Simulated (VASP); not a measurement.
# Local probes of CsSnBr3, part 2 of 3

Wanted: the field gradients at the nuclei of CsSnBr3. The cell has space group Pm-3m, a computed entry that need not be the common form of this compound. The start is a computed cell from the Materials Project.

VASP 6.6.1, plane waves and PAW; the level of theory is named at each step.

So far. Step 2 (Relaxation): The forces stay under 1e-4 eV/Å. Step 3 (Local probes at LDA): The largest gradient is 238.6 V/Å², at Br3.

### 4. Changed settings

Level of this step: LDA; plane waves and PAW (Cs_sv, Sn_d, Br) (VASP).

A run with a slip in its input follows, to show how it looks in the output.

Contents of INCAR:

```
SYSTEM = CsSnBr3
PREC = Accurate
ENCUT = 400
EDIFF = 1E-07
NELM = 74
SIGMA = 0.05
LREAL = .FALSE.
ALGO = Normal
GGA = CA
NBANDS = 28
LORBIT = 11
LWAVE = .FALSE.
LCHARG = .FALSE.
KPAR = 2
LEFG = .TRUE.
ICORELEVEL = 1
LASPH = .TRUE.
ISMEER = 0
```

Contents of POSCAR:

```
CsSnBr3
1.0
    5.8390056100      0.0000000000      0.0000000000
    0.0000000000      5.8390056100      0.0000000000
    0.0000000000      0.0000000000      5.8390056100
Cs Sn Br
1 1 3
Direct
    0.0000000000      0.0000000000      0.0000000000
    0.5000000000      0.5000000000      0.5000000000
    0.5000000000      0.0000000000      0.5000000000
    0.5000000000      0.5000000000      0.0000000000
    0.0000000000      0.5000000000      0.5000000000
```

Contents of KPOINTS:

```
Automatic mesh
0
Gamma
5 5 5
0 0 0
```

The projector-augmented-wave data sets are Cs_sv, Sn_d and Br (PBE family, release 64).

The run is started by

```console
$ mpirun -np 2 vasp_std
```

Log:

```text
[... set-up lines as in an earlier step ...]
 entering main loop
       N       E                     dE             d eps       ncg     rms          rms(c)
DAV:   1     0.353602097312E+03    0.35360E+03   -0.16728E+04   560   0.126E+03
DAV:   2     0.290506963607E+02   -0.32455E+03   -0.31246E+03   676   0.301E+02
DAV:   3    -0.165222302833E+02   -0.45573E+02   -0.45134E+02   636   0.124E+02
DAV:   4    -0.183542238801E+02   -0.18320E+01   -0.18223E+01   688   0.303E+01
DAV:   5    -0.184011445410E+02   -0.46921E-01   -0.46875E-01   720   0.445E+00    0.554E+00
DAV:   6    -0.179722532308E+02    0.42889E+00   -0.81125E-01   748   0.550E+00    0.302E+00
DAV:   7    -0.179302613214E+02    0.41992E-01   -0.29213E-01   736   0.266E+00    0.933E-01
DAV:   8    -0.179283729107E+02    0.18884E-02   -0.35791E-02   700   0.156E+00    0.167E-01
DAV:   9    -0.179279617836E+02    0.41113E-03   -0.36537E-03   824   0.401E-01    0.634E-02
DAV:  10    -0.179279767649E+02   -0.14981E-04   -0.29673E-04   712   0.911E-02    0.414E-02
DAV:  11    -0.179279666984E+02    0.10066E-04   -0.77847E-05   748   0.624E-02    0.898E-03
DAV:  12    -0.179279663821E+02    0.31635E-06   -0.96093E-06   700   0.139E-02    0.667E-03
DAV:  13    -0.179279664045E+02   -0.22410E-07   -0.42605E-07   668   0.358E-03
ion   1
     0.0000000    -0.0000000     0.0000000    -0.0000000    -0.0000000     0.0000000
     0.0000593    -0.0000000     0.0000000    -0.0000000    -0.0000000     0.0000000
     0.0000817    -0.0000000     0.0000000    -0.0000000    -0.0000000     0.0000000
     0.0001125    -0.0000000     0.0000000    -0.0000000    -0.0000000     0.0000000
     0.0001549    -0.0000000     0.0000000    -0.0000000    -0.0000000     0.0000000

     0.0000000    -0.0000000     0.0000000    -0.0000000    -0.0000000     0.0000000
     0.0000593    -0.0000000     0.0000000    -0.0000000    -0.0000000     0.0000000
     0.0000817    -0.0000000     0.0000000    -0.0000000    -0.0000000     0.0000000
     0.0001125    -0.0000000     0.0000000    -0.0000000    -0.0000000     0.0000000
     0.0001549    -0.0000000     0.0000000    -0.0000000    -0.0000000     0.0000000

ion   2
     0.0000000     0.0000000    -0.0000000     0.0000000    -0.0000000     0.0000000
     0.0000571     0.0000000    -0.0000000     0.0000000    -0.0000000     0.0000000
     0.0000787     0.0000000    -0.0000000     0.0000000    -0.0000000     0.0000000
     0.0001083     0.0000000    -0.0000000     0.0000000    -0.0000000     0.0000000
     0.0001492     0.0000000    -0.0000000     0.0000000    -0.0000000     0.0000000

     0.0000000    -0.0000000    -0.0000000    -0.0000000     0.0000000    -0.0000000
     0.0000571    -0.0000000    -0.0000000    -0.0000000     0.0000000    -0.0000000
     0.0000787    -0.0000000    -0.0000000    -0.0000000     0.0000000    -0.0000000
     0.0001083    -0.0000000    -0.0000000    -0.0000000     0.0000000    -0.0000000
     0.0001492    -0.0000000    -0.0000000    -0.0000000     0.0000000    -0.0000000

ion   3
     0.0000000    -0.0000000     0.0000000     1.6724581     0.0000000     2.8967823
     0.0000501    -0.0000000     0.0000000     1.6724580     0.0000000     2.8967823
     0.0000689    -0.0000000     0.0000000     1.6724580     0.0000000     2.8967823
     0.0000949    -0.0000000     0.0000000     1.6724580     0.0000000     2.8967822
     0.0001307    -0.0000000     0.0000000     1.6724580     0.0000000     2.8967822

     0.0000000    -0.0000000     0.0000000    94.3727501     0.0000000   163.4583980
     0.0000501    -0.0000000     0.0000000    94.3682595     0.0000000   163.4506200
     0.0000689    -0.0000000     0.0000000    94.3657527     0.0000000   163.4462781
     0.0000949    -0.0000000     0.0000000    94.3616956     0.0000000   163.4392511
     0.0001307    -0.0000000     0.0000000    94.3551617     0.0000000   163.4279339

ion   4
     0.0000000     0.0000000    -0.0000000    -3.3449161     0.0000000     0.0000000
     0.0000501     0.0000000    -0.0000000    -3.3449161     0.0000000     0.0000000
     0.0000689     0.0000000    -0.0000000    -3.3449161     0.0000000     0.0000000
     0.0000949     0.0000000    -0.0000000    -3.3449160     0.0000000     0.0000000
     0.0001307     0.0000000    -0.0000000    -3.3449159     0.0000000     0.0000000

     0.0000000     0.0000000    -0.0000000  -188.7455002    -0.0000000     0.0000000
     0.0000501     0.0000000    -0.0000000  -188.7365190    -0.0000000     0.0000000
     0.0000689     0.0000000    -0.0000000  -188.7315054    -0.0000000     0.0000000
     0.0000949     0.0000000    -0.0000000  -188.7233913    -0.0000000     0.0000000
     0.0001307     0.0000000    -0.0000000  -188.7103233    -0.0000000     0.0000000

ion   5
     0.0000000     0.0000000    -0.0000000     1.6724581    -0.0000000    -2.8967823
     0.0000501     0.0000000    -0.0000000     1.6724580    -0.0000000    -2.8967823
     0.0000689     0.0000000    -0.0000000     1.6724580    -0.0000000    -2.8967823
     0.0000949     0.0000000    -0.0000000     1.6724580    -0.0000000    -2.8967822
     0.0001307     0.0000000    -0.0000000     1.6724580    -0.0000000    -2.8967822

     0.0000000    -0.0000000    -0.0000000    94.3727501     0.0000000  -163.4583980
     0.0000501    -0.0000000    -0.0000000    94.3682595     0.0000000  -163.4506200
     0.0000689    -0.0000000    -0.0000000    94.3657527     0.0000000  -163.4462781
     0.0000949    -0.0000000    -0.0000000    94.3616956     0.0000000  -163.4392511
     0.0001307    -0.0000000    -0.0000000    94.3551617     0.0000000  -163.4279339

   1 F= -.17927966E+02 E0= -.17928028E+02  d E =0.185533E-03
```

The job ended after 37 s (2 MPI ranks of AMD EPYC 7R43, shared host; peak memory 0.36 GiB).

From OUTCAR (step 4):

```text
The static configuration has the point symmetry O_h .

 Found     10 irreducible k-points:

   NELECT =      44.0000    total number of electrons

 E-fermi :   0.9184

  Total       -2.4949475     -2.4949475     -2.4949475     -0.0000000      0.0000000      0.0000000
  in kB      -20.0796121    -20.0796121    -20.0796121     -0.0000000      0.0000000      0.0000000
  external PRESSURE =     -20.0796121 kB  Pullay stress =       0.0000000 kB

  FREE ENERGIE OF THE ION-ELECTRON SYSTEM (eV)
  ---------------------------------------------------
  free  energy   TOTEN  =       -17.9279664045 eV

  energy  without entropy=      -17.9281519375  energy(sigma->0) =      -17.92802825

 Electric field gradients after diagonalization (V/A^2)
 (convention: |V_zz| > |V_xx| > |V_yy|)
----------------------------------------------------------------------
 ion       V_xx      V_yy      V_zz     asymmetry (V_yy - V_xx)/ V_zz
----------------------------------------------------------------------
   1      -0.000    -0.000    -0.000      -0.046
   2      -0.000     0.000     0.000       0.393
   3    -119.282  -119.282   238.564       0.000
   4    -119.282  -119.282   238.564       0.000
   5    -119.282  -119.282   238.564       0.000
----------------------------------------------------------------------

[... 17 parts as in an earlier step ...]
```

The run ended without an error. Its largest |Vzz| is 238.564 V/Å², against 238.564 in the first run. The slip: misspelt tag. It isn't used below.

### 5. Local probes at PBE

This step: PBE; plane waves and PAW (Cs_sv, Sn_d, Br) (VASP 6.6.1).

Field gradients probe the charge near the nuclei, so LASPH is on and the cutoff is at least 1.4 times the default of the data sets; this run is at PBE.

Edit INCAR of step 4 so:

```diff
@@ -4,3 +4,4 @@
 EDIFF = 1E-07
-NELM = 74
+NELM = 100
+ISMEAR = -1
 SIGMA = 0.05
@@ -8,3 +9,3 @@
 ALGO = Normal
-GGA = CA
+GGA = PE
 NBANDS = 28
@@ -17,2 +18 @@
 LASPH = .TRUE.
-ISMEER = 0
```

POSCAR is that of step 4.

KPOINTS is that of step 4.

The run is started by

```console
$ mpirun -np 2 vasp_std
```

Log:

```text
[banner, memory and clock lines left out]
running    2 mpi-ranks, on    1 nodes
 distrk:  each k-point on    1 cores,    2 groups
 distr:  one band on    1 cores,    1 groups

 POSCAR found type information on POSCAR CsSnBr
 POSCAR found :  3 types and       5 ions
 LDA part: xc-table for (Slater+PW92), standard interpolation
 POSCAR, INCAR and KPOINTS ok, starting setup
 FFT: planning ... GRIDC
 FFT: planning ... GRID_SOFT
 FFT: planning ... GRID
 WAVECAR not read
 entering main loop
       N       E                     dE             d eps       ncg     rms          rms(c)
DAV:   1     0.358015210692E+03    0.35802E+03   -0.16801E+04   560   0.127E+03
DAV:   2     0.307672723752E+02   -0.32725E+03   -0.31505E+03   676   0.302E+02
DAV:   3    -0.145250139256E+02   -0.45292E+02   -0.44871E+02   636   0.124E+02
DAV:   4    -0.162854626081E+02   -0.17604E+01   -0.17521E+01   704   0.299E+01
DAV:   5    -0.163274720837E+02   -0.42009E-01   -0.41967E-01   708   0.427E+00    0.510E+00
DAV:   6    -0.158734779782E+02    0.45399E+00   -0.81727E-01   748   0.482E+00    0.291E+00
DAV:   7    -0.158405306953E+02    0.32947E-01   -0.37222E-01   760   0.266E+00    0.106E+00
DAV:   8    -0.158479570680E+02   -0.74264E-02   -0.44908E-02   652   0.149E+00    0.169E-01
DAV:   9    -0.158479638264E+02   -0.67584E-05   -0.46002E-03   780   0.465E-01    0.888E-02
DAV:  10    -0.158483786863E+02   -0.41486E-03   -0.83115E-04   664   0.148E-01    0.415E-02
DAV:  11    -0.158484255352E+02   -0.46849E-04   -0.15331E-04   692   0.870E-02    0.994E-03
DAV:  12    -0.158484284887E+02   -0.29535E-05   -0.20251E-05   732   0.321E-02    0.920E-03
DAV:  13    -0.158484283622E+02    0.12652E-06   -0.66499E-07   716   0.483E-03    0.515E-03
DAV:  14    -0.158484280217E+02    0.34053E-06   -0.13895E-06   724   0.941E-03    0.837E-04
DAV:  15    -0.158484280547E+02   -0.33049E-07   -0.64899E-08   532   0.132E-03
ion   1
     0.0000000     0.0000000     0.0000000    -0.0000000    -0.0000000    -0.0000000
     0.0000593     0.0000000     0.0000000    -0.0000000    -0.0000000    -0.0000000
     0.0000817     0.0000000     0.0000000    -0.0000000    -0.0000000    -0.0000000
     0.0001125     0.0000000     0.0000000    -0.0000000    -0.0000000    -0.0000000
     0.0001549     0.0000000     0.0000000    -0.0000000    -0.0000000    -0.0000000

     0.0000000     0.0000000    -0.0000000    -0.0000000    -0.0000000    -0.0000000
     0.0000593     0.0000000    -0.0000000    -0.0000000    -0.0000000    -0.0000000
     0.0000817     0.0000000    -0.0000000    -0.0000000    -0.0000000    -0.0000000
     0.0001125     0.0000000    -0.0000000    -0.0000000    -0.0000000    -0.0000000
     0.0001549     0.0000000    -0.0000000    -0.0000000    -0.0000000    -0.0000000

ion   2
     0.0000000    -0.0000000    -0.0000000     0.0000000     0.0000000    -0.0000000
     0.0000571    -0.0000000    -0.0000000     0.0000000     0.0000000    -0.0000000
     0.0000787    -0.0000000    -0.0000000     0.0000000     0.0000000    -0.0000000
     0.0001083    -0.0000000    -0.0000000     0.0000000     0.0000000    -0.0000000
     0.0001492    -0.0000000    -0.0000000     0.0000000     0.0000000    -0.0000000

     0.0000000     0.0000000     0.0000000     0.0000000    -0.0000000    -0.0000000
     0.0000571     0.0000000     0.0000000     0.0000000    -0.0000000    -0.0000000
     0.0000787     0.0000000     0.0000000     0.0000000    -0.0000000    -0.0000000
     0.0001083     0.0000000     0.0000000     0.0000000    -0.0000000    -0.0000000
     0.0001492     0.0000000     0.0000000     0.0000000    -0.0000000    -0.0000000

ion   3
     0.0000000    -0.0000000    -0.0000000     1.7079470    -0.0000000     2.9582510
     0.0000501    -0.0000000    -0.0000000     1.7079470    -0.0000000     2.9582510
     0.0000689    -0.0000000    -0.0000000     1.7079470    -0.0000000     2.9582509
     0.0000949    -0.0000000    -0.0000000     1.7079470    -0.0000000     2.9582509
     0.0001307    -0.0000000    -0.0000000     1.7079469    -0.0000000     2.9582508

     0.0000000    -0.0000000    -0.0000000    94.9982212    -0.0000000   164.5417458
     0.0000501    -0.0000000    -0.0000000    94.9936953    -0.0000000   164.5339067
     0.0000689    -0.0000000    -0.0000000    94.9911682    -0.0000000   164.5295295
     0.0000949    -0.0000000    -0.0000000    94.9870778    -0.0000000   164.5224448
     0.0001307    -0.0000000    -0.0000000    94.9804895    -0.0000000   164.5110336

ion   4
     0.0000000    -0.0000000    -0.0000000    -3.4158940    -0.0000000     0.0000000
     0.0000501    -0.0000000    -0.0000000    -3.4158940    -0.0000000     0.0000000
     0.0000689    -0.0000000    -0.0000000    -3.4158940    -0.0000000     0.0000000
     0.0000949    -0.0000000    -0.0000000    -3.4158939    -0.0000000     0.0000000
     0.0001307    -0.0000000    -0.0000000    -3.4158938    -0.0000000     0.0000000

     0.0000000    -0.0000000    -0.0000000  -189.9964425     0.0000000     0.0000000
     0.0000501    -0.0000000    -0.0000000  -189.9873906     0.0000000     0.0000000
     0.0000689    -0.0000000    -0.0000000  -189.9823363     0.0000000     0.0000000
     0.0000949    -0.0000000    -0.0000000  -189.9741556     0.0000000     0.0000000
     0.0001307    -0.0000000    -0.0000000  -189.9609790     0.0000000     0.0000000

ion   5
     0.0000000     0.0000000     0.0000000     1.7079470    -0.0000000    -2.9582510
     0.0000501     0.0000000     0.0000000     1.7079470    -0.0000000    -2.9582510
     0.0000689     0.0000000     0.0000000     1.7079470    -0.0000000    -2.9582509
     0.0000949     0.0000000     0.0000000     1.7079470    -0.0000000    -2.9582509
     0.0001307     0.0000000     0.0000000     1.7079469    -0.0000000    -2.9582508

     0.0000000     0.0000000     0.0000000    94.9982212    -0.0000000  -164.5417458
     0.0000501     0.0000000     0.0000000    94.9936953    -0.0000000  -164.5339067
     0.0000689     0.0000000     0.0000000    94.9911682    -0.0000000  -164.5295295
     0.0000949     0.0000000     0.0000000    94.9870778    -0.0000000  -164.5224448
     0.0001307     0.0000000     0.0000000    94.9804895    -0.0000000  -164.5110336

   1 F= -.15848428E+02 E0= -.15848428E+02  d E =-.257724E-08
```

It took 41 s on 2 MPI ranks; peak memory 0.44 GiB.

Parts of OUTCAR (step 5):

```text
   NELECT =      44.0000    total number of electrons

 the core state eigenenergies are
   1-  1s -35783.6762  2s  -5607.0731  2p  -5028.4671  3s  -1160.4820  3p   -974.3829
       3d   -701.4834  4s   -213.6137  4p   -154.1352  4d    -67.6115
   2-  1s -29001.4151  2s  -4372.8708  2p  -3924.4966  3s   -839.0956  3p   -692.6437
       3d   -467.3548  4s   -128.0187  4p    -83.8018
   3-  1s -13308.5016  2s  -1725.0521  2p  -1520.4419  3s   -230.3442  3p   -165.7624
       3d    -59.0232
   4-  1s -13308.5016  2s  -1725.0521  2p  -1520.4419  3s   -230.3442  3p   -165.7624
       3d    -59.0232
   5-  1s -13308.5016  2s  -1725.0521  2p  -1520.4419  3s   -230.3442  3p   -165.7624
       3d    -59.0232

 E-fermi :   2.1862

 k-point     1 :       0.0000    0.0000    0.0000
  band No.  band energies     occupation
    ...
     18      -0.8413      2.00000
     19      -0.8413      2.00000
     20      -0.7115      2.00000
     21      -0.7115      2.00000
     22      -0.7115      2.00000
     23       4.4101      0.00000
     24       5.4503      0.00000
     25       5.4503      0.00000
     26       6.1023      0.00000
     27       6.1023      0.00000
    ...

  Total        0.5830005      0.5830005      0.5830005     -0.0000000      0.0000000     -0.0000000
  in kB        4.6920522      4.6920522      4.6920522     -0.0000000      0.0000000     -0.0000000
  external PRESSURE =       4.6920522 kB  Pullay stress =       0.0000000 kB

  FREE ENERGIE OF THE ION-ELECTRON SYSTEM (eV)
  ---------------------------------------------------
  free  energy   TOTEN  =       -15.8484280547 eV

  energy  without entropy=      -15.8484280522  energy(sigma->0) =      -15.84842805

 Electric field gradients after diagonalization (V/A^2)
 (convention: |V_zz| > |V_xx| > |V_yy|)
----------------------------------------------------------------------
 ion       V_xx      V_yy      V_zz     asymmetry (V_yy - V_xx)/ V_zz
----------------------------------------------------------------------
   1       0.000     0.000     0.000      -0.499
   2       0.000     0.000     0.000      -0.172
   3    -120.076  -120.076   240.153       0.000
   4    -120.076  -120.076   240.153       0.000
   5    -120.076  -120.076   240.153       0.000
----------------------------------------------------------------------

[... 9 parts as in an earlier step ...]

[... 8 further parts left out ...]
```

Numbers from this step:

- free energy (TOTEN): -15.85 eV
- Fermi energy: 2.186 eV
- pressure: 0.4692 GPa

Ordered as |Vzz| ≥ |Vxx| ≥ |Vyy|, the program's way. Electric field gradients, by row:

```
atom  Vxx (V/Å²)  Vyy (V/Å²)  Vzz (V/Å²)  asymmetry
 Cs1           0           0           0          -
 Sn2           0           0           0          -
 Br3      -120.1      -120.1       240.2          0
 Br4      -120.1      -120.1       240.2          0
 Br5      -120.1      -120.1       240.2          0
```

The largest gradient is 240.2 V/Å², at Br3.

The run ends at a pressure of 0.47 GPa.

(Part 2 of 3 ends here.)

[Lines on the potential files, build, host, timing and source positions are cut from VASP's logs without a mark.]

[Logs are printed without paths, hosts, clocks, repeated set-up lines and the standing remarks that a program may print on its own settings, such as how far it seeks lower states.]

[Hosts, paths, dates, database ids (printed as entryN), source tags and the programs' standing remarks are cut or masked in the printed files.]
